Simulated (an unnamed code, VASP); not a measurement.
**Cross-check of LaMnO3 between VASP and the unnamed code**

Wanted: the spread between two codes on one cell, functional and k mesh.

Method: plane waves, with VASP 6.6.1 beside it; single point at PBE, DFT+U, in the unnamed code.

In doubt: warnings of the run leave room for a lower electronic state, so energies may not be the lowest and differences between runs may mislead.

### 1. The starting structure

It takes space group R-3c (No. 167, trigonal). The conventional cell has a = 5.501 Å, b = 5.501 Å, c = 13.276 Å, α = 90.00°, β = 90.00°, γ = 120.00°. La has 12 O at 2.44 to 3.06 Å nearest. Mn has 6 O at 1.96 Å nearest. Nearest to O lie 2 Mn at 1.96 Å and 4 La at 2.44 to 3.06 Å. Farther neighbours and most contacts between anions are not listed.

Structure file:

```
La Mn O
1.0
     2.75040    1.58794    4.42533
    -2.75040    1.58794    4.42533
     0.00000   -3.17589    4.42533
La Mn O
2 2 6
Cartesian
  0.0000 0.0000 9.9570
  0.0000 0.0000 3.3190
  0.0000 0.0000 0.0000
  0.0000 0.0000 6.6380
  0.3119 1.5879 7.7443
  -1.5311 -0.5239 7.7443
  1.2193 -1.0641 7.7443
  -0.3119 -1.5879 5.5317
  1.5311 0.5239 5.5317
  -1.2193 1.0641 5.5317
```

### 2. VASP: single point, PBE, DFT+U

A single point gives forces, pressure and levels at one fixed geometry, so differences don't come from the geometry; what else differs is listed under the comparison.

Lines of VASP's logs that name or quote its potential files are left out.

The input, INCAR:

```
SYSTEM = LaMnO3
PREC = Normal
ENCUT = 480
EDIFF = 1E-06
NELM = 150
ISMEAR = -1
SIGMA = 0.05
LREAL = .FALSE.
ALGO = Normal
GGA = PE
NBANDS = 52
ISPIN = 2
MAGMOM = 0 0 4.5 -4.5 0 0 0 0 0 0
LDAU = .TRUE.
LDAUTYPE = 2
LDAUL = -1 2 -1
LDAUU = 0 4 0
LDAUJ = 0 0 0
LDAUPRINT = 1
LASPH = .TRUE.
LMAXMIX = 6
AMIX = 0.2
BMIX = 1E-04
AMIX_MAG = 0.8
BMIX_MAG = 1E-04
LORBIT = 11
LWAVE = .FALSE.
LCHARG = .FALSE.
KPAR = 4
```

The input, POSCAR:

```
LaMnO3
1.0
    2.7504000000      1.5879441804      4.4253333333
   -2.7504000000      1.5879441804      4.4253333333
    0.0000000000     -3.1758883608      4.4253333333
La Mn O
2 2 6
Direct
    0.7500000000      0.7500000000      0.7500000000
    0.2500000000      0.2500000000      0.2500000000
    0.0000000000      0.0000000000      0.0000000000
    0.5000000000      0.5000000000      0.5000000000
    0.8067000000      0.6933000000      0.2500000000
    0.2500000000      0.8067000000      0.6933000000
    0.6933000000      0.2500000000      0.8067000000
    0.1933000000      0.3067000000      0.7500000000
    0.7500000000      0.1933000000      0.3067000000
    0.3067000000      0.7500000000      0.1933000000
```

The input, KPOINTS:

```
Automatic mesh
0
Gamma
8 8 8
0 0 0
```

Potentials, in the order of the species: La, Mn_pv and O (PBE family, release 64).

Command:

```console
$ mpirun -np 4 vasp_std
```

Numbers of over 12 decimals in the logs are rounded to 6 here.

The log of the run:

```text
[banner, memory and clock lines left out]
running    4 mpi-ranks, on    1 nodes
 distrk:  each k-point on    1 cores,    4 groups
 distr:  one band on    1 cores,    1 groups

 POSCAR found type information on POSCAR LaMnO
 POSCAR found :  3 types and      10 ions
 LDA part: xc-table for (Slater+PW92), standard interpolation
 POSCAR, INCAR and KPOINTS ok, starting setup
 FFT: planning ... GRIDC
 FFT: planning ... GRID_SOFT
 FFT: planning ... GRID
 WAVECAR not read
 entering main loop
       N       E                     dE             d eps       ncg     rms          rms(c)
DAV:   1     0.108318897084E+04    0.10832E+04   -0.36822E+04 16660   0.244E+03
DAV:   2     0.222438314285E+03   -0.86075E+03   -0.80428E+03 14536   0.532E+02
DAV:   3    -0.418280281831E+02   -0.26427E+03   -0.25368E+03 19292   0.244E+02
DAV:   4    -0.876842050102E+02   -0.45856E+02   -0.44528E+02 23684   0.103E+02
DAV:   5    -0.913585429365E+02   -0.36743E+01   -0.35903E+01 24496   0.281E+01    0.411E+01
DAV:   6    -0.780787105229E+02    0.13280E+02   -0.81728E+01 18672   0.496E+01    0.276E+01
DAV:   7    -0.784431739082E+02   -0.36446E+00   -0.23335E+01 24672   0.289E+01    0.255E+01
DAV:   8    -0.784732222991E+02   -0.30048E-01   -0.13981E+00 21904   0.856E+00    0.187E+01
DAV:   9    -0.784704179247E+02    0.28044E-02   -0.44362E-01 24840   0.411E+00    0.937E+00
DAV:  10    -0.784659091756E+02    0.45087E-02   -0.88030E-02 18760   0.216E+00    0.189E+00
DAV:  11    -0.784648767112E+02    0.10325E-02   -0.43302E-02 26264   0.134E+00    0.559E-01
DAV:  12    -0.784653225102E+02   -0.44580E-03   -0.56135E-03 23392   0.418E-01    0.164E-01
DAV:  13    -0.784651348836E+02    0.18763E-03   -0.67330E-04 23496   0.183E-01    0.914E-02
DAV:  14    -0.784651088713E+02    0.26012E-04   -0.42571E-04 21272   0.111E-01    0.524E-02
DAV:  15    -0.784650882203E+02    0.20651E-04   -0.28232E-04 25656   0.105E-01    0.183E-02
DAV:  16    -0.784650911063E+02   -0.28860E-05   -0.24739E-05 20824   0.295E-02    0.157E-02
DAV:  17    -0.784650884633E+02    0.26431E-05   -0.12819E-05 21360   0.268E-02    0.374E-03
DAV:  18    -0.784650883445E+02    0.11875E-06   -0.98594E-07 11448   0.818E-03
   1 F= -.78465088E+02 E0= -.78440950E+02  d E =-.482773E-01  mag=    -0.0000
```

Parts of OUTCAR (step 2):

```text
ion  position               nearest neighbor table
   1  0.750  0.750  0.750-   8 2.44   9 2.44  10 2.44   7 2.74   6 2.74   7 2.74   6 2.74   5 2.74
                             5 2.74   4 3.32   3 3.32   3 3.36   4 3.36   3 3.36   4 3.36   3 3.36
   2  0.250  0.250  0.250-   5 2.44   6 2.44   7 2.44   9 2.74  10 2.74  10 2.74   9 2.74   8 2.74
                             8 2.74   4 3.32   3 3.32   4 3.36   3 3.36   4 3.36   3 3.36   4 3.36
   3  0.000  0.000  0.000-   7 1.96  10 1.96   9 1.96   6 1.96   5 1.96   8 1.96   1 3.32   2 3.32
                             1 3.36   1 3.36   2 3.36   2 3.36   1 3.36   2 3.36
   4  0.500  0.500  0.500-   6 1.96   9 1.96   7 1.96  10 1.96   5 1.96   8 1.96   1 3.32   2 3.32
                             2 3.36   2 3.36   1 3.36   1 3.36   2 3.36   1 3.36
   5  0.807  0.693  0.250-   3 1.96   4 1.96   2 2.44   1 2.74   1 2.74
   6  0.250  0.807  0.693-   4 1.96   3 1.96   2 2.44   1 2.74   1 2.74
   7  0.693  0.250  0.807-   3 1.96   4 1.96   2 2.44   1 2.74   1 2.74
   8  0.193  0.307  0.750-   3 1.96   4 1.96   1 2.44   2 2.74   2 2.74
   9  0.750  0.193  0.307-   4 1.96   3 1.96   1 2.44   2 2.74   2 2.74
  10  0.307  0.750  0.193-   3 1.96   4 1.96   1 2.44   2 2.74   2 2.74

  LATTYP: Found a trigonal (rhomboedric) cell.
 ALAT       =     5.4470030284
 COS(alpha) =     0.4900747930

 Subroutine GETGRP returns: Found 12 space group operations
 (whereof  6 operations were pure point group operations)

The static configuration has the point symmetry S_6 .
 The point group associated with its full space group is D_3d.

 Found     65 irreducible k-points:

   k-points           NKPTS =     65   k-points in BZ     NKDIM =     65   number of bands    NBANDS=     52

   dimension x,y,z NGX =    30 NGY =   30 NGZ =   30
   dimension x,y,z NGXF=    60 NGYF=   60 NGZF=   60

   ENCUT  =  480.0 eV  35.28 Ry    5.94 a.u.   9.73  9.73  9.73*2*pi/ulx,y,z

   NELECT =      84.0000    total number of electrons

 k-points in reciprocal lattice and weights: Automatic mesh
   0.00000000  0.00000000  0.00000000       0.002
   0.12500000  0.00000000  0.00000000       0.012
   0.25000000  0.00000000  0.00000000       0.012
   0.37500000  0.00000000  0.00000000       0.012
   0.50000000  0.00000000  0.00000000       0.006
   0.12500000  0.12500000  0.00000000       0.012
   0.25000000  0.12500000  0.00000000       0.023
   0.37500000  0.12500000 -0.00000000       0.023
   0.50000000  0.12500000 -0.00000000       0.023
[...]
o =  0.9534  v =  0.0000  0.0000  0.0000  0.0000  0.0000  0.6849  0.0000  0.0000  0.5926  0.4239      0.0000  0.0000  0.0000  0.0000  0.0000  0.0000  0.0000  0.0000  0.0000  0.0000
  o =  0.9534  v =  0.0000  0.0000  0.0000  0.0000  0.0000  0.4239 -0.5926 -0.0000  0.0000 -0.6849      0.0000  0.0000  0.0000  0.0000  0.0000  0.0000  0.0000  0.0000  0.0000  0.0000

 average (electrostatic) potential at core
       1 -94.4470       2 -94.4470       3 -66.1941       4 -66.1941       5 -66.4173
       6 -66.4173       7 -66.4173       8 -66.4173       9 -66.4173      10 -66.4173

 E-fermi :   9.2344

 spin component 1
 k-point     1 :       0.0000    0.0000    0.0000
  band No.  band energies     occupation
    ...
     39       6.7964      1.00000
     40       6.7964      1.00000
     41       6.9754      1.00000
     42       8.8623      0.99941
     43       8.8623      0.99941
     44      11.3732      0.00000
     45      11.3732      0.00000
     46      11.6373      0.00000
     47      11.7536      0.00000
     48      11.7536      0.00000
    ...

 k-point     2 :       0.1250    0.0000    0.0000
  band No.  band energies     occupation
    ...
     39       6.7030      1.00000
     40       6.7838      1.00000
     41       6.8906      1.00000
     42       8.9644      0.99550
     43       8.9964      0.99150
     44      11.4272      0.00000
     45      11.4463      0.00000
     46      11.6329      0.00000
     47      11.7364      0.00000
     48      11.7591      0.00000
    ...

 k-point     3 :       0.2500    0.0000    0.0000
  band No.  band energies     occupation
    ...
     38       6.4572      1.00000
     39       6.6804      1.00000
     40       6.7226      1.00000
     41       6.7819      1.00000
     42       9.2070      0.63384
     43       9.2872      0.25811
     44      11.4977      0.00000
     45      11.5473      0.00000
     46      11.6631      0.00000
     47      11.7123      0.00000
    ...

 k-point     4 :       0.3750    0.0000    0.0000
  band No.  band energies     occupation
    ...
     37       6.3179      1.00000
     38       6.4028      1.00000
     39       6.6302      1.00000
     40       6.6901      1.00000
     41       6.7794      1.00000
     42       9.4549      0.01202
     43       9.5614      0.00144
     44      11.4702      0.00000
     45      11.5714      0.00000
     46      11.7078      0.00000
    ...

 k-point     5 :       0.5000    0.0000    0.0000
  band No.  band energies     occupation
    ...
     37       6.2620      1.00000
     38       6.3527      1.00000
     39       6.5967      1.00000
     40       6.6658      1.00000
     41       6.7971      1.00000
     42       9.5612      0.00145
     43       9.6756      0.00015
     44      11.4536      0.00000
     45      11.5595      0.00000
     46      11.7200      0.00000
    ...

 k-point     6 :       0.1250    0.1250    0.0000
  band No.  band energies     occupation
    ...
     39       6.5766      1.00000
     40       6.8375      1.00000
     41       6.9517      1.00000
     42       8.8555      0.99949
     43       9.1103      0.92294
     44      11.4601      0.00000
     45      11.4722      0.00000
     46      11.6355      0.00000
     47      11.7451      0.00000
     48      11.7516      0.00000
    ...

  Total        8.0671500      8.0671500      7.5893155     -0.0000000      0.0000000      0.0000000
  in kB      111.4557260    111.4557260    104.8539651     -0.0000000      0.0000000      0.0000000
  external PRESSURE =     109.2551390 kB  Pullay stress =       0.0000000 kB

  energy-cutoff  :      480.00
  volume of cell :      115.97
      direct lattice vectors                 reciprocal lattice vectors
     2.750400000  1.587944180  4.425333333     0.181791739  0.104957510  0.075323893
    -2.750400000  1.587944180  4.425333333    -0.181791739  0.104957510  0.075323893
     0.000000000 -3.175888361  4.425333333     0.000000000 -0.209915019  0.075323893

 POSITION                                       TOTAL-FORCE (eV/Angst)
 -----------------------------------------------------------------------------------
      0.00000      0.00000      9.95700         0.000000      0.000000     -0.000000
      0.00000      0.00000      3.31900         0.000000      0.000000     -0.000000
      0.00000      0.00000      0.00000         0.000000      0.000000     -0.000000
      0.00000      0.00000      6.63800         0.000000      0.000000     -0.000000
      0.31190      1.58794      7.74433         0.284069      0.000000      0.000000
     -1.53115     -0.52386      7.74433        -0.142034      0.246011     -0.000000
      1.21925     -1.06408      7.74433        -0.142034     -0.246011     -0.000000
     -0.31190     -1.58794      5.53167        -0.284069      0.000000      0.000000
      1.53115      0.52386      5.53167         0.142034     -0.246011     -0.000000
     -1.21925      1.06408      5.53167         0.142034      0.246011     -0.000000
 -----------------------------------------------------------------------------------
    total drift:                               -0.000000      0.000000      0.000000

  FREE ENERGIE OF THE ION-ELECTRON SYSTEM (eV)
  ---------------------------------------------------
  free  energy   TOTEN  =       -78.4650883445 eV

  energy  without entropy=      -78.4168110600  energy(sigma->0) =      -78.44094970

 total charge
# of ion       s       p       d       f       tot
--------------------------------------------------
    1        2.009   5.703   0.580   0.219   8.511
    2        2.009   5.703   0.580   0.219   8.511
    3        0.309   6.373   4.951   0.000  11.633
    4        0.309   6.373   4.951   0.000  11.633
    5        1.569   3.484   0.000   0.000   5.052
    6        1.569   3.484   0.000   0.000   5.052
    7        1.569   3.484   0.000   0.000   5.052
    8        1.569   3.484   0.000   0.000   5.052
    9        1.569   3.484   0.000   0.000   5.052
   10        1.569   3.484   0.000   0.000   5.052
--------------------------------------------------
tot         14.047  45.054  11.062   0.438  70.602

 magnetization (x)
# of ion       s       p       d       f       tot
--------------------------------------------------
    1        0.000   0.000   0.000   0.000   0.000
    2        0.000   0.000   0.000   0.000   0.000
    3        0.013   0.036   3.657   0.000   3.706
    4       -0.013  -0.036  -3.657   0.000  -3.706
    5        0.000   0.000   0.000   0.000   0.000
    6        0.000   0.000   0.000   0.000   0.000
    7        0.000   0.000   0.000   0.000   0.000
    8        0.000   0.000   0.000   0.000   0.000
    9        0.000   0.000   0.000   0.000   0.000
   10        0.000   0.000   0.000   0.000   0.000
--------------------------------------------------
tot          0.000   0.000   0.000   0.000   0.000

[... 1 further part left out ...]
```

The run ends at a pressure of 10.93 GPa, with forces up to 0.28 eV/Å.

(Continued in part 2 of 2.)

[Lines on the potential files, build, host, timing and source positions are cut from VASP's logs without a mark.]

[Logs are printed without paths, hosts, clocks, repeated set-up lines and the standing remarks that a program may print on its own settings, such as how far it seeks lower states.]

[Hosts, paths, dates, database ids (printed as entryN), source tags and the programs' standing remarks are cut or masked in the printed files.]
